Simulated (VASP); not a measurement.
KMgH3, 5 atoms in the cell. Symmetry: Pmm2, No. 25, orthorhombic system. The conventional cell has a = 3.816 Å, b = 3.975 Å, c = 3.816 Å, α = 90.00°, β = 90.00°, γ = 90.00°. K (site symmetry mm2) has 12 H at 2.55 to 2.91 Å as nearest neighbours. Mg (site symmetry mm2) has 6 H at 1.91 to 2.00 Å as nearest neighbours. H (site symmetry mm2) has 2 Mg at 1.91 Å as nearest neighbours. H (site symmetry mm2) is surrounded by 2 Mg at 1.92 Å. H (site symmetry mm2) is surrounded by 2 Mg at 2.00 Å.  The cell isn't the ideal one: mode 10 frozen in at -0.225 Å, equal normal strain along x and y -0.0400.

```yaml
Program: VASP 6.6.1
Task: single point
Functional: PBEsol
Potentials_or_basis: VASP PAW PBE potentials, release 64 (K_sv, Mg, H)
Cutoff: 520 eV
k_mesh: 8 × 8 × 8
Occupations: gaussian, width 0.05 eV
Spin: no spin polarisation
Dipole_correction: no
Further_INCAR_settings: ALGO = Normal; EDIFF = 1e-06; NBANDS = 15
```

Potentials or basis: VASP PAW PBE potentials, release 64 (K_sv, Mg, H).

Command:

```sh
$ cat potpaw_PBE.64/K_sv/POTCAR potpaw_PBE.64/Mg/POTCAR potpaw_PBE.64/H/POTCAR > POTCAR
$ mpirun -np 1 vasp_std > vasp.out
```

Hardware: 1 thread of Intel(R) Xeon(R) Platinum 8259CL CPU @ 2.50GHz (Skylake/Cascade Lake), on a shared host.

How long does it take, and how much memory?

Wall time 64 s on 1 thread of Intel(R) Xeon(R) Platinum 8259CL CPU @ 2.50GHz (Skylake/Cascade Lake), with other jobs on the host, peak memory 0.25 GiB. Counts: scf iterations 12, k points 125.
